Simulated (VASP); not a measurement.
# K2NiF4: cell size against the level of theory

Aim: relax K2NiF4 at several levels and hold each cell against experiment. The levels: PBEsol, LDA, PBE, r2SCAN and PBEsol + D3(BJ). The start is a cell from a database of measured crystal structures.

Program: VASP 6.6.1. Level of theory: PBEsol, spin-polarised from a ferromagnetic start (one magnetic atom a cell); plane waves and PAW (K_sv, Ni, F), in the first sound run; inputs show where later runs differ. Results are calculated unless marked as measured.

## Step 1: Starting point

Before any relaxation, the start is as follows. Symmetry: I4/mmm, No. 139, tetragonal system. The conventional cell has a = 4.013 Å, b = 4.013 Å, c = 13.088 Å, α = 90.00°, β = 90.00°, γ = 90.00°. K has 9 F at 2.62 to 2.84 Å nearest. Ni has 6 F at 2.01 Å nearest. Nearest to F lie 2 Ni at 2.01 Å and 4 K at 2.77 Å. F has 1 Ni at 2.01 Å and 5 K at 2.62 to 2.84 Å nearest. Farther neighbours and most contacts between anions are not listed.

## Step 2: Relaxation with PBEsol

Properties are meant for the cell that this level of theory prefers, so cell and atoms are relaxed first (ISIF = 3) until forces and stress are small; EDIFFG sets the threshold. PBEsol restores the gradient expansion of exchange and is tuned for the cells of solids.

Contents of INCAR:

```
SYSTEM = K2NiF4
PREC = Accurate
ENCUT = 560
EDIFF = 1E-06
NELM = 100
ISMEAR = -1
SIGMA = 0.05
LREAL = .FALSE.
ALGO = Normal
GGA = PS
NBANDS = 39
ISPIN = 2
MAGMOM = 0 0 1 0 0 0 0
LASPH = .TRUE.
LMAXMIX = 4
LORBIT = 11
LWAVE = .FALSE.
LCHARG = .FALSE.
KPAR = 2
IBRION = 2
NSW = 60
ISIF = 3
EDIFFG = -0.01
```

Contents of POSCAR:

```
K2NiF4
1.0
    0.0000000000     -4.0130000000      0.0000000000
   -4.0130000000      0.0000000000      0.0000000000
    2.0065000000     -2.0065000000     -6.5440000000
K Ni F
2 1 4
Direct
    0.3537700000      0.6462300000      0.2924600000
    0.6462300000      0.3537700000      0.7075400000
    0.0000000000      0.0000000000      0.0000000000
    0.5000000000      0.0000000000      0.0000000000
    0.0000000000      0.5000000000      0.0000000000
    0.1533100000      0.8466900000      0.6933800000
    0.8466900000      0.1533100000      0.3066200000
```

Contents of KPOINTS:

```
Automatic mesh
0
Gamma
6 6 6
0 0 0
```

The projector-augmented-wave data sets are K_sv, Ni and F (PBE family, release 64).

Run with:

```bash
$ mpirun -np 2 vasp_std
```

The program printed:

```text
[banner, memory and clock lines left out]
running    2 mpi-ranks, on    1 nodes
 distrk:  each k-point on    1 cores,    2 groups
 distr:  one band on    1 cores,    1 groups

 POSCAR found type information on POSCAR K NiF
 POSCAR found :  3 types and       7 ions
|                                                                             |
|               ----> ADVICE to this user running VASP <----                  |
|                                                                             |
|     You enforced a specific xc type in the INCAR file but a different       |
|     [... a line on the potential file left out ...]
|     I HOPE YOU KNOW WHAT YOU ARE DOING!                                     |
|                                                                             |

 LDA part: xc-table for (Slater+PW92), standard interpolation
 POSCAR, INCAR and KPOINTS ok, starting setup
 FFT: planning ... GRIDC
 FFT: planning ... GRID_SOFT
 FFT: planning ... GRID
 WAVECAR not read
 entering main loop
       N       E                     dE             d eps       ncg     rms          rms(c)
DAV:   1     0.612831010629E+03    0.61283E+03   -0.28505E+04  4680   0.155E+03
DAV:   2     0.300641206363E+02   -0.58277E+03   -0.54958E+03  5006   0.436E+02
DAV:   3    -0.327548232243E+02   -0.62819E+02   -0.62037E+02  5708   0.152E+02
DAV:   4    -0.362741806440E+02   -0.35194E+01   -0.35076E+01  7744   0.270E+01
DAV:   5    -0.363466292169E+02   -0.72449E-01   -0.72381E-01  6684   0.370E+00    0.164E+01
DAV:   6    -0.327084466195E+02    0.36382E+01   -0.25228E+01  6563   0.407E+01    0.160E+01
DAV:   7    -0.325272378845E+02    0.18121E+00   -0.24030E+00  6734   0.209E+01    0.905E+00
DAV:   8    -0.325053287595E+02    0.21909E-01   -0.31767E-01  6584   0.399E+00    0.539E+00
DAV:   9    -0.324953828587E+02    0.99459E-02   -0.73412E-02  6830   0.365E+00    0.129E+00
DAV:  10    -0.325062594812E+02   -0.10877E-01   -0.30914E-02  6867   0.184E+00    0.324E-01
DAV:  11    -0.325077783912E+02   -0.15189E-02   -0.48881E-03  6837   0.736E-01    0.131E-01
DAV:  12    -0.325085374124E+02   -0.75902E-03   -0.94832E-04  5977   0.178E-01    0.817E-02
DAV:  13    -0.325088861596E+02   -0.34875E-03   -0.26493E-04  5508   0.965E-02    0.364E-02
DAV:  14    -0.325090036863E+02   -0.11753E-03   -0.88613E-05  5609   0.507E-02    0.155E-02
DAV:  15    -0.325090259069E+02   -0.22221E-04   -0.23774E-05  5602   0.258E-02    0.585E-03
DAV:  16    -0.325090275534E+02   -0.16465E-05   -0.21720E-06  5065   0.978E-03    0.413E-03
DAV:  17    -0.325090281346E+02   -0.58122E-06   -0.70351E-07  4094   0.556E-03
   1 F= -.32509028E+02 E0= -.32508898E+02  d E =-.325090E+02  mag=     1.9996
 curvature:   0.00 expect dE= 0.000E+00 dE for cont linesearch  0.000E+00
 trial: gam= 0.00000 g(F)=  0.123E-02 g(S)=  0.715E-02 ort = 0.000E+00 (trialstep = 0.100E+01)
 search vector abs. value=  0.838E-02
 bond charge predicted
       N       E                     dE             d eps       ncg     rms          rms(c)
DAV:   1    -0.325896336126E+02   -0.80606E-01   -0.16932E+00  4750   0.961E+00    0.214E+00
DAV:   2    -0.325203686890E+02    0.69265E-01   -0.26896E-01  5635   0.330E+00    0.677E-01
DAV:   3    -0.325148589699E+02    0.55097E-02   -0.96237E-03  6059   0.107E+00    0.418E-01
DAV:   4    -0.325139180551E+02    0.94091E-03   -0.37394E-03  6882   0.342E-01    0.248E-01
DAV:   5    -0.325138609047E+02    0.57150E-04   -0.43407E-04  8568   0.107E-01    0.140E-01
DAV:   6    -0.325139020586E+02   -0.41154E-04   -0.72918E-05  8781   0.108E-01    0.512E-02
DAV:   7    -0.325139151304E+02   -0.13072E-04   -0.28096E-05  8097   0.494E-02    0.138E-02
DAV:   8    -0.325139168068E+02   -0.16764E-05   -0.18010E-06  4847   0.119E-02    0.505E-03
DAV:   9    -0.325139183923E+02   -0.15855E-05   -0.57552E-07  4074   0.651E-03    0.263E-03
DAV:  10    -0.325139189808E+02   -0.58846E-06   -0.30199E-07  3947   0.325E-03
   2 F= -.32513919E+02 E0= -.32513782E+02  d E =-.489085E-02  mag=     1.9996
[...]
3 F= -.32514047E+02 E0= -.32513909E+02  d E =-.501905E-02  mag=     1.9996
[...]
4 F= -.32514862E+02 E0= -.32514724E+02  d E =-.815030E-03  mag=     1.9996
[...]
5 F= -.32515515E+02 E0= -.32515377E+02  d E =-.146821E-02  mag=     1.9996
 curvature:  -1.71 expect dE=-0.294E-03 dE for cont linesearch -0.345E-06
 trial: gam= 0.14812 g(F)=  0.193E-04 g(S)=  0.153E-03 ort = 0.146E-04 (trialstep = 0.145E+01)
 search vector abs. value=  0.199E-03
 bond charge predicted
       N       E                     dE             d eps       ncg     rms          rms(c)
DAV:   1    -0.325168184806E+02   -0.13037E-02   -0.57097E-02  4680   0.154E+00    0.247E-01
DAV:   2    -0.325159420463E+02    0.87643E-03   -0.26338E-03  5891   0.353E-01    0.116E-01
DAV:   3    -0.325157327852E+02    0.20926E-03   -0.21397E-04  6104   0.126E-01    0.593E-02
DAV:   4    -0.325156900340E+02    0.42751E-04   -0.63360E-05  6948   0.530E-02    0.302E-02
DAV:   5    -0.325156865581E+02    0.34759E-05   -0.82199E-06  7407   0.203E-02    0.138E-02
DAV:   6    -0.325156855734E+02    0.98473E-06   -0.13445E-06  4183   0.129E-02
   6 F= -.32515686E+02 E0= -.32515548E+02  d E =-.170178E-03  mag=     1.9997
 trial-energy change:   -0.000170  1 .order   -0.000175   -0.000252   -0.000098
 step:   2.8259(harm=  2.3592)  dis= 0.00250  next Energy=   -32.515728 (dE=-0.213E-03)
 reached required accuracy - stopping structural energy minimisation
```

Elapsed: 12 min, on 2 MPI ranks of AMD EPYC 7R43, shared host; peak memory 0.78 GiB; 24 min of CPU time.

Lines that name or quote the potential files are left out of all logs, and their timing lines are given in words.

From OUTCAR (step 2):

```text
ion  position               nearest neighbor table
   1  0.354  0.646  0.292-   6 2.62   5 2.77   4 2.77   5 2.77   4 2.77   7 2.84   7 2.84   7 2.84
                             7 2.84   3 3.42   3 3.42   3 3.42   3 3.42
   2  0.646  0.354  0.708-   7 2.62   5 2.77   4 2.77   4 2.77   5 2.77   6 2.84   6 2.84   6 2.84
                             6 2.84   3 3.42   3 3.42   3 3.42   3 3.42
   3  0.000  0.000  0.000-   4 2.01   5 2.01   5 2.01   4 2.01   6 2.01   7 2.01   1 3.42   2 3.42
                             2 3.42   2 3.42   1 3.42   1 3.42   2 3.42   1 3.42
   4  0.500  0.000  0.000-   3 2.01   3 2.01   1 2.77   2 2.77   2 2.77   1 2.77
   5  0.000  0.500  0.000-   3 2.01   3 2.01   1 2.77   2 2.77   2 2.77   1 2.77
   6  0.153  0.847  0.693-   3 2.01   1 2.62   2 2.84   2 2.84   2 2.84   2 2.84
   7  0.847  0.153  0.307-   3 2.01   2 2.62   1 2.84   1 2.84   1 2.84   1 2.84

  LATTYP: Found a body centered tetragonal cell.
 ALAT       =     4.0130000000
 C/A-ratio  =     3.2614004485

 Subroutine GETGRP returns: Found 16 space group operations
 (whereof 16 operations were pure point group operations)

The static configuration has the point symmetry D_4h.

 Found     30 irreducible k-points:

   k-points           NKPTS =     30   k-points in BZ     NKDIM =     30   number of bands    NBANDS=     39

   dimension x,y,z NGX =    32 NGY =   32 NGZ =   56
   dimension x,y,z NGXF=    64 NGYF=   64 NGZF=  112

   ENCUT  =  560.0 eV  41.16 Ry    6.42 a.u.   7.74  7.74 13.76*2*pi/ulx,y,z

   NELECT =      56.0000    total number of electrons

 k-points in reciprocal lattice and weights: Automatic mesh
   0.00000000  0.00000000  0.00000000       0.005
   0.16666667  0.00000000  0.00000000       0.037
   0.33333333  0.00000000  0.00000000       0.037
   0.50000000  0.00000000 -0.00000000       0.019
   0.16666667  0.16666667  0.00000000       0.019
   0.33333333  0.16666667 -0.00000000       0.074
   0.50000000  0.16666667 -0.00000000       0.074
  -0.33333333  0.16666667  0.00000000       0.074
  -0.16666667  0.16666667  0.00000000       0.037
[...]
-0.16666667  0.16666667  0.33333333       0.019
   0.00000000  0.00000000  0.50000000       0.005

 average (electrostatic) potential at core
       1 -34.6489       2 -34.6489       3 -90.1568       4 -78.0020       5 -78.0020
       6 -77.2487       7 -77.2487

 E-fermi :   1.1815

 spin component 1
 k-point     1 :       0.0000    0.0000    0.0000
  band No.  band energies     occupation
    ...
     25      -1.5946      1.00000
     26      -1.0743      1.00000
     27      -0.5384      1.00000
     28      -0.5384      1.00000
     29      -0.4936      1.00000
     30       4.4157      0.00000
     31       7.7020      0.00000
     32       7.7612      0.00000
     33       8.3403      0.00000
     34       8.6388      0.00000
    ...

 k-point     2 :       0.1667    0.0000    0.0000
  band No.  band energies     occupation
    ...
     25      -1.2936      1.00000
     26      -0.8742      1.00000
     27      -0.5344      1.00000
     28      -0.4728      1.00000
     29      -0.2294      1.00000
     30       4.9342      0.00000
     31       7.7686      0.00000
     32       7.8030      0.00000
     33       8.6714      0.00000
     34       8.9471      0.00000
    ...

 k-point     3 :       0.3333    0.0000    0.0000
  band No.  band energies     occupation
    ...
     25      -1.1254      1.00000
     26      -0.5539      1.00000
     27      -0.5262      1.00000
     28      -0.3142      1.00000
     29       0.3321      1.00000
     30       6.1835      0.00000
     31       7.8270      0.00000
     32       7.9599      0.00000
     33       9.2096      0.00000
     34       9.5248      0.00000
    ...

 k-point     4 :       0.5000    0.0000   -0.0000
  band No.  band energies     occupation
    ...
     25      -1.0943      1.00000
     26      -0.5227      1.00000
     27      -0.4156      1.00000
     28      -0.2248      1.00000
     29       0.5888      0.99999
     30       7.3322      0.00000
     31       7.4520      0.00000
     32       8.1162      0.00000
     33       9.4087      0.00000
     34       9.4620      0.00000
    ...

 k-point     5 :       0.1667    0.1667    0.0000
  band No.  band energies     occupation
    ...
     25      -0.8177      1.00000
     26      -0.7473      1.00000
     27      -0.4715      1.00000
     28      -0.4643      1.00000
     29      -0.1318      1.00000
     30       5.3073      0.00000
     31       7.8668      0.00000
     32       7.9692      0.00000
     33       8.9167      0.00000
     34       9.1319      0.00000
    ...

 k-point     6 :       0.3333    0.1667   -0.0000
  band No.  band energies     occupation
    ...
     25      -0.5396      1.00000
     26      -0.4674      1.00000
     27      -0.4538      1.00000
     28      -0.3053      1.00000
     29       0.3245      1.00000
     30       6.3942      0.00000
     31       7.9019      0.00000
     32       8.0075      0.00000
     33       9.3528      0.00000
     34       9.4726      0.00000
    ...

  Total        0.0153455      0.0153455     -0.0668170      0.0000000      0.0000000      0.0000000
  in kB        0.2367210      0.2367210     -1.0307234      0.0000000      0.0000000      0.0000000
  external PRESSURE =      -0.1857605 kB  Pullay stress =       0.0000000 kB

  energy-cutoff  :      560.00
  volume of cell :      103.86
      direct lattice vectors                 reciprocal lattice vectors
    -0.000000000 -4.000724620 -0.000000000     0.000000000 -0.249954719  0.077053413
    -4.000724620 -0.000000000  0.000000000    -0.249954719  0.000000000 -0.077053413
     2.000362310 -2.000362310 -6.489005210    -0.000000000  0.000000000 -0.154106826

 POSITION                                       TOTAL-FORCE (eV/Angst)
 -----------------------------------------------------------------------------------
     -2.00036     -2.00036     -1.87849         0.000000     -0.000000      0.004267
      0.00000     -4.00072     -4.61052        -0.000000      0.000000     -0.004267
      0.00000     -4.00072     -0.00000        -0.000000      0.000000      0.000000
      0.00000     -2.00036     -0.00000         0.000000     -0.000000      0.000000
     -2.00036     -4.00072     -0.00000         0.000000     -0.000000      0.000000
     -2.00036     -2.00036     -4.49236         0.000000     -0.000000     -0.007794
      0.00000     -4.00072     -1.99664        -0.000000      0.000000      0.007794
 -----------------------------------------------------------------------------------
    total drift:                                0.000000     -0.000000      0.000000

  FREE ENERGIE OF THE ION-ELECTRON SYSTEM (eV)
  ---------------------------------------------------
  free  energy   TOTEN  =       -32.5156855734 eV

  energy  without entropy=      -32.5154109357  energy(sigma->0) =      -32.51554825

 reached required accuracy - stopping structural energy minimisation

 total charge
# of ion       s       p       d       tot
------------------------------------------
    1        1.954   5.577   0.029   7.561
    2        1.954   5.577   0.029   7.561
    3        0.308   0.405   8.176   8.889
    4        1.726   4.357   0.000   6.083
    5        1.726   4.357   0.000   6.083
    6        1.726   4.337   0.000   6.063
    7        1.726   4.337   0.000   6.063
--------------------------------------------------
tot         11.121  28.948   8.234  48.303

 magnetization (x)
# of ion       s       p       d       tot
------------------------------------------
    1        0.000   0.000   0.000   0.001
    2        0.000   0.000   0.000   0.001
    3        0.010   0.009   1.679   1.698
    4        0.007   0.073   0.000   0.080
    5        0.007   0.073   0.000   0.080
    6        0.002   0.053   0.000   0.056
    7        0.002   0.053   0.000   0.056
--------------------------------------------------
tot          0.028   0.262   1.679   1.969

[... 6 further parts left out ...]
```

The cell holds one magnetic atom, so no antiferromagnetic order fits into it. The gap is read on the k-mesh alone, so it is an upper bound where the band edges lie off the mesh. The valence top and the conduction bottom belong to opposite spins. The PAW data sets were made with PBE, which is usual practice but a small mismatch for other functionals. The run keeps the 16 symmetry operations of its start, so it cannot find a distortion of lower symmetry.

Relaxation path:

| step | energy less that of the first step (eV) | largest force (eV/Å) | pressure (GPa) | volume (Å³) |
| --- | --- | --- | --- | --- |
| 1 | 0.0000 | 0.1066 | -0.88 | 105.39 |
| 2 | -0.0049 | 0.0749 | -0.09 | 104.13 |
| 3 | -0.0050 | 0.0687 | 0.07 | 103.90 |
| 4 | -0.0058 | 0.0475 | 0.07 | 103.85 |
| 5 | -0.0065 | 0.0126 | 0.06 | 103.75 |
| 6 | -0.0067 | 0.0078 | -0.02 | 103.86 |

```csv
"conventional cell, symmetrised",before,after,change
a (Å),4.013,4.001,-0.3 %
b (Å),4.013,4.001,-0.3 %
c (Å),13.088,12.978,-0.8 %
volume (Å³/atom),15.06,14.84,-1.4 %
```

The atoms that moved most (Å, as changes of fractional coordinates times the final cell):

```
atom     dx     dy      dz  length
  K1  0.000  0.000   0.019   0.019
  K2  0.000  0.000  -0.019   0.019
  F7  0.000  0.000  -0.007   0.007
  F6  0.000  0.000   0.007   0.007
```

The relaxed structure:

```
K Ni F
1.0
     0.00000   -4.00072    0.00000
    -4.00072    0.00000    0.00000
     2.00036   -2.00036   -6.48901
K Ni F
2 1 4
Direct
  0.35526 0.64474 0.28949
  0.64474 0.35526 0.71051
  0.00000 0.00000 0.00000
  0.50000 0.00000 0.00000
  0.00000 0.50000 0.00000
  0.15385 0.84615 0.69230
  0.84615 0.15385 0.30770
```

Numbers from this step:

* electrons: 56
* bands: 39
* irreducible k-points: 30
* symmetry operations: 16
* free energy (TOTEN): -32.52 eV
* energy at zero smearing: -32.52 eV
* Fermi energy: 1.181 eV
* pressure: -0.01858 GPa
* moment of the cell, from the last line of the log: 2.000 μB
* metallic: no
* valence top at k: 0.5, 0.5, 0
* conduction bottom at k: 0, 0, 0.5
* least direct gap at k: 0.5, 0, 0.1667
* SCF cycles over all ionic steps: 53
* gap on the k-mesh: 0.4791 eV
* least direct gap on the k-mesh: 0.9181 eV

Spin moment in the PAW sphere by atom:

| atom | spin moment in the PAW sphere (μB) |
| --- | --- |
| K1 | 0.00 |
| K2 | 0.00 |
| Ni3 | 1.70 |
| F4 | 0.08 |
| F5 | 0.08 |
| F6 | 0.06 |
| F7 | 0.06 |

It ends with a largest force of 0.008 eV/Å and a pressure of -0.02 GPa. The volume lies -1.4 % from that of the database's start, which holds the thermal and zero-point expansion of its experiment. The conventional cell has a = 4.001 and c = 12.978 Å.

(Part 1 of 3 ends here.)

[Lines on the potential files, build, host, timing and source positions are cut from VASP's logs without a mark.]

[Logs are printed without paths, hosts, clocks, repeated set-up lines and the standing remarks that a program may print on its own settings, such as how far it seeks lower states.]

[Hosts, paths, dates, database ids (printed as entryN), source tags and the programs' standing remarks are cut or masked in the printed files.]

[A measured line is paired with the nearest computed mode of its activity, which favours agreement.]

[In band tables of VASP the shares of atoms and orbitals are scaled to a sum of 1 inside the atoms' spheres.]
